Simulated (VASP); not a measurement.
# HfRu (P4mm) in VASP: a series of runs, part 2 of 2

VASP 6.6.1. Earlier steps stand in the parts before.

**3. Single point, PBEsol**

INCAR reads:

```
ALGO = Fast
EDIFF = 1E-6
ENCUT = 520
GGA = PS
ISIF = 2
ISMEAR = 0
LASPH = True
LCHARG = True
LELF = True
LREAL = False
LVHAR = True
LWAVE = False
NBANDS = 19
NELM = 100
PREC = Accurate
SIGMA = 0.15
```

KPOINTS reads:

```
k-points
0
Gamma
  14 14 14
```

POSCAR reads:

```
HfRu
1.0
    3.2250000000      0.0000000000      0.0000000000
    0.0000000000      3.2250000000      0.0000000000
    0.0000000000      0.0000000000      3.2250000000
Hf Ru
1 1
Direct
    0.0000000000      0.0000000000      0.0000000000
    0.4651162791      0.5000000000      0.5000000000
```

Potentials or basis: VASP PAW PBE potentials, release 64 (Hf_pv, Ru_pv).

Started as:

```
$ cat potpaw_PBE.64/Hf_pv/POTCAR potpaw_PBE.64/Ru_pv/POTCAR > POTCAR
$ mpirun -np 1 vasp_std > vasp.out
```

OUTCAR:

```text
EDIFF = 1E-6
   ENCUT = 520
   GGA = PS
   ISIF = 2
   ISMEAR = 0
   LASPH = True
   LREAL = False
   NELM = 100
   PREC = Accurate

 ion  position               nearest neighbor table
   1  0.000  0.000  0.000-   2 2.73   2 2.73   2 2.73   2 2.73   2 2.86   2 2.86   2 2.86   2 2.86

   2  0.465  0.500  0.500-   1 2.73   1 2.73   1 2.73   1 2.73   1 2.86   1 2.86   1 2.86   1 2.86

  LATTYP: Found a simple cubic cell.
 ALAT       =     3.2250000000

  Lattice vectors:

 A1 = (   3.2250000000,   0.0000000000,   0.0000000000)
 A2 = (   0.0000000000,   3.2250000000,   0.0000000000)
 A3 = (   0.0000000000,   0.0000000000,   3.2250000000)

Analysis of symmetry for initial positions (statically):
=====================================================================
 Subroutine PRICEL returns:
 Original cell was already a primitive cell.

 Routine SETGRP: Setting up the symmetry group for a
 simple cubic supercell.

 Subroutine GETGRP returns: Found  8 space group operations
 (whereof  8 operations were pure point group operations)
 out of a pool of 48 trial point group operations.

The static configuration has the point symmetry C_4v.

Analysis of symmetry for dynamics (positions and initial velocities):
=====================================================================
 Subroutine PRICEL returns:
 Original cell was already a primitive cell.

 Routine SETGRP: Setting up the symmetry group for a
 simple cubic supercell.

 Subroutine GETGRP returns: Found  8 space group operations
 (whereof  8 operations were pure point group operations)
 out of a pool of 48 trial point group operations.

The dynamic configuration has the point symmetry C_4v.

 Subroutine INISYM returns: Found  8 space group operations
 (whereof  8 operations are pure point group operations),
 and found     1 'primitive' translations

----------------------------------------------------------------------------------------

[... 105 lines left out ...]
   EMIN   =  10.00;   EMAX   =-10.00  energy-range for DOS
   EFERMI =   0.00;   METHOD = LEGACY
   ISMEAR =     0;   SIGMA  =   0.15  broadening in eV -4-tet -1-fermi 0-gaus
   EFERMI_NEDOS =   21; number of points for ismear=-14 and -15
   IALGO  =     68    algorithm
   IMIX   =      4    mixing-type and parameters
     AMIX     =   0.40;   BMIX     =  1.00
     AMIX_MAG =   1.60;   BMIX_MAG =  1.00
  volume/ion in A,a.u.               =      16.77       113.18
  Fermi-wavevector in a.u.,A,eV,Ry     =   1.464251  2.767033 29.171312  2.144031
  Thomas-Fermi vector in A             =   2.580249
   LORBIT       =      0    0 simple, 1 ext, 2 COOP (PROOUT), +10 PAW based schemes
   GGA     = PS    functional components
   LHFCALC =     F    Hartree Fock is set to
   AEXX    =    0.0000 exact exchange contribution
   IVDW    =     0    specifies the selected vdW correction
   LEPSILON=     F    determine dielectric tensor
   LRPA    =     F    only Hartree local field effects (RPA)
 non-spin polarized calculation
 RMM-DIIS sequential band-by-band and
 Gauss-broadening in eV      SIGMA  =   0.15
  energy-cutoff  :      520.00
  volume of cell :       33.54
 maximum number of plane-waves:       922
 NGX is ok and might be reduce to    24
   NGX = 11   NGY = 11   NGZ = 11

 number of electron      24.0000003 magnetization

 Free energy of the ion-electron system (eV)
  ---------------------------------------------------
  ext. energy  EPLUGINS =         0.00000000
  ---------------------------------------------------
  free energy    TOTEN  =       -22.20547901 eV

  energy without entropy =      -22.20000128  energy(sigma->0) =      -22.20274014

 E-fermi :   8.5163     XC(G=0): -12.8887

 val. band max:        8.5124826077   @ k =   0.4286   0.4286   0.0000
 cond. band min:       8.5193181181   @ k =   0.0714   0.0000   0.3571
 fundamental gap:      0.0068355104
 Fermi energy:         8.5163077188

 k-point     1 :       0.0000    0.0000    0.0000
  band No.  band energies     occupation
      1     -34.0919      2.00000
      2     -34.0919      2.00000
      3     -34.0883      2.00000
      4     -21.9262      2.00000
      5     -21.9199      2.00000
      6     -21.9199      2.00000
[... 505 lines left out ...]
      6     -21.9127      2.00000
[... 11 lines left out ...]
     18      14.7307      0.00000
     19      21.1677      0.00000

 [... further k-points ...]
[... 5 lines left out ...]
  --------------------------------------------------------------------------------------
  -------------------------------------------------------------------------------------
  Total       -0.7555819     -0.6768110     -0.6768110      0.0000000     -0.0000000      0.0000000
  in kB      -36.0913384    -32.3287450    -32.3287450      0.0000000     -0.0000000      0.0000000
  external PRESSURE =     -33.5829428 kB  Pullay stress =       0.0000000 kB

 VOLUME and BASIS-vectors are now :
 -----------------------------------------------------------------------------
  energy-cutoff  :      520.00
  volume of cell :       33.54
      direct lattice vectors                 reciprocal lattice vectors
     3.225000000  0.000000000  0.000000000     0.310077519  0.000000000  0.000000000
     0.000000000  3.225000000  0.000000000     0.000000000  0.310077519  0.000000000
     0.000000000  0.000000000  3.225000000     0.000000000  0.000000000  0.310077519

 POSITION                                       TOTAL-FORCE (eV/Angst)
 -----------------------------------------------------------------------------------
      0.00000      0.00000      0.00000        -0.701888     -0.000000      0.000000
      1.50000      1.61250      1.61250         0.701888      0.000000     -0.000000
 -----------------------------------------------------------------------------------
    total drift:                               -0.000262     -0.000000      0.000001

  FREE ENERGIE OF THE ION-ELECTRON SYSTEM (eV)
  ---------------------------------------------------
  free  energy   TOTEN  =       -22.2054790102 eV

  energy  without entropy=      -22.2000012763  energy(sigma->0) =      -22.20274014
```

OSZICAR:

```text
N       E                     dE             d eps       ncg     rms          rms(c)
DAV:   1     0.164541389310E+03    0.16454E+03   -0.14246E+04 10944   0.129E+03
DAV:   2    -0.189705768125E+02   -0.18351E+03   -0.17933E+03 12121   0.362E+02
DAV:   3    -0.231764085799E+02   -0.42058E+01   -0.41772E+01 12801   0.507E+01
DAV:   4    -0.232099774681E+02   -0.33569E-01   -0.33555E-01 13161   0.460E+00
DAV:   5    -0.232105434926E+02   -0.56602E-03   -0.56588E-03 13022   0.515E-01    0.651E+01
RMM:   6    -0.225028965039E+02    0.70765E+00   -0.15217E+00 11026   0.937E+00    0.321E+01
RMM:   7    -0.229389762082E+02   -0.43608E+00   -0.16694E+00 14155   0.756E+00    0.233E+01
RMM:   8    -0.222115680634E+02    0.72741E+00   -0.10988E+00 11098   0.771E+00    0.363E+00
RMM:   9    -0.222058472787E+02    0.57208E-02   -0.49646E-02 11823   0.155E+00    0.310E+00
RMM:  10    -0.222054070877E+02    0.44019E-03   -0.63415E-03 13022   0.488E-01    0.173E-01
RMM:  11    -0.222054650016E+02   -0.57914E-04   -0.89816E-04 14248   0.182E-01    0.152E-01
RMM:  12    -0.222054804210E+02   -0.15419E-04   -0.17790E-04 14300   0.799E-02    0.666E-02
RMM:  13    -0.222054778813E+02    0.25397E-05   -0.43373E-05 13208   0.484E-02    0.611E-02
RMM:  14    -0.222054788496E+02   -0.96826E-06   -0.14891E-05 14316   0.219E-02    0.150E-02
RMM:  15    -0.222054790102E+02   -0.16060E-06   -0.18489E-06  9990   0.821E-03
   1 F= -.22205479E+02 E0= -.22202740E+02  d E =-.547773E-02
```

Run time: 2.8 min. Hardware: 1 thread of Intel Xeon 8259CL, shared host; peak memory 0.29 GiB.

Results:

```
Free energy            : -22.2055 eV
Pressure               : -3.4 GPa
Largest force          : 0.702 eV/Å
Band gap on the k mesh : zero (bands 12 and 13 overlap by 1.52 eV)
```

Forces in eV/Å, atoms in the order of the input:
```
Hf  -0.702  0.000  0.000
Ru   0.702  0.000  0.000
```

Levels at points of the mesh, in eV from the Fermi level:
```
           k point  band 8  band 9  band 10  band 11  band 12  band 13  band 14  band 15  band 16  band 17
(0.00, 0.00, 0.00)   -5.05   -4.99    -1.71    -1.65    -1.65     1.94     2.11     5.62     5.62     5.73
(0.50, 0.00, 0.00)   -3.95   -3.43    -1.81    -1.81    -1.01    -0.86     1.09     1.45     1.45     4.21
(0.00, 0.50, 0.00)   -3.97   -3.38    -2.07    -1.85    -1.02    -0.68     1.12     1.54     1.55     4.21
(0.50, 0.50, 0.00)   -5.10   -3.22    -3.22    -0.02     0.60     1.15     1.35     2.93     5.67     5.67
(0.00, 0.50, 0.50)   -5.07   -3.17    -3.17    -0.02     0.66     1.22     1.22     2.76     5.49     5.49
(0.50, 0.50, 0.50)   -3.02   -3.01    -1.86    -1.84    -1.84     0.05     0.06     6.29     6.30     6.82
```

Caveat: the cell differs from its parent crystal (all Ru atoms moved +0.113 Å, as atom 2 towards its neighbour atom 2 (Ru) at 3.225 Å); the cell stands under tension; the PAW data sets were made with another functional, which shifts forces and pressure a little; spin-orbit coupling is left out, which moves the levels of the heavy elements.

**4. Single point, PBEsol**

INCAR reads:

```
SYSTEM = HfRu
ALGO = Fast ; EDIFF = 1E-6
ENCUT = 520 ; GGA = PS
ISIF = 2 ; ISMEAR = 0
LASPH = .TRUE. ; LCHARG = .FALSE.
LREAL = .FALSE. ; LWAVE = .FALSE.
NBANDS = 19 ; NELM = 80
PREC = Accurate ; SIGMA = 0.15
```

KPOINTS reads:

```
k-points
0
G
  14 14 14
  0 0 0
```

POSCAR: that of step 3 with these lines changed.

```diff
@@ -9,2 +9,2 @@
     0.0000000000      0.0000000000      0.0000000000
-    0.4651162791      0.5000000000      0.5000000000
+    0.4883720930      0.5000000000      0.5000000000
```

Started as:

```
$ cat potpaw_PBE.64/Hf_pv/POTCAR potpaw_PBE.64/Ru_pv/POTCAR > POTCAR
$ mpirun -np 1 vasp_std > vasp.out
```

Run time: 2.5 min. Hardware: 1 thread of Intel Xeon 8259CL, shared host; peak memory 0.29 GiB.

The run converged. Its results:

```yaml
Free_energy: -22.2406 eV
Pressure: -4.1 GPa
Largest_force: 0.234 eV/Å
Band_gap_on_the_k_mesh: zero (bands 12 and 13 overlap by 1.65 eV)
```

Forces in eV/Å, atoms in the order of the input:
```
Hf  -0.234  0.000  0.000
Ru   0.234  0.000  0.000
```

Levels at points of the mesh, in eV from the Fermi level:
| k point | band 9 | band 10 | band 11 | band 12 | band 13 | band 14 | band 15 | band 16 |
| --- | --- | --- | --- | --- | --- | --- | --- | --- |
| (0.00, 0.00, 0.00) | -5.01 | -1.67 | -1.66 | -1.66 | 2.07 | 2.09 | 5.69 | 5.69 |
| (0.50, 0.00, 0.00) | -3.33 | -1.80 | -1.80 | -0.95 | -0.94 | 1.14 | 1.45 | 1.45 |
| (0.00, 0.50, 0.00) | -3.33 | -1.84 | -1.81 | -0.94 | -0.93 | 1.14 | 1.46 | 1.46 |
| (0.50, 0.50, 0.00) | -3.20 | -3.20 | -0.01 | 0.70 | 1.21 | 1.23 | 2.85 | 5.68 |
| (0.00, 0.50, 0.50) | -3.20 | -3.20 | -0.01 | 0.70 | 1.22 | 1.22 | 2.83 | 5.65 |
| (0.50, 0.50, 0.50) | -3.00 | -1.86 | -1.86 | -1.86 | 0.07 | 0.07 | 6.30 | 6.31 |

Caveat: the cell differs from its parent crystal (all Ru atoms moved +0.037 Å, as atom 2 towards its neighbour atom 2 (Ru) at 3.225 Å); the cell stands under tension; the PAW data sets were made with another functional, which shifts forces and pressure a little; spin-orbit coupling is left out, which moves the levels of the heavy elements.

**5. Overview**

```tsv
cell	further INCAR settings	gap on the mesh (eV)	pressure (GPa)	largest force (eV/Å)
as given, atomic positions A	ALGO = Fast; EDIFF = 1e-07; NBANDS = 19	none	-3.8	0.47
as given, atomic positions B	ALGO = Fast; EDIFF = 1e-06; NBANDS = 19	none	-3.4	0.70
as given, atomic positions C	ALGO = Fast; EDIFF = 1e-06; NBANDS = 19	none	-4.1	0.23
```

Alike in all rows: task single point; level PBEsol; potentials or basis VASP PAW PBE potentials, release 64 (Hf_pv, Ru_pv); no spin polarisation; k mesh 14 × 14 × 14; cutoff (eV) 520; smearing gaussian 0.15 eV.

Caveats: the cell stands under tension; the PAW data sets were made with another functional, which shifts forces and pressure a little; spin-orbit coupling is left out, which moves the levels of the heavy elements.

Total energies depend on the potentials used, so only differences within one code and one set of settings carry meaning.
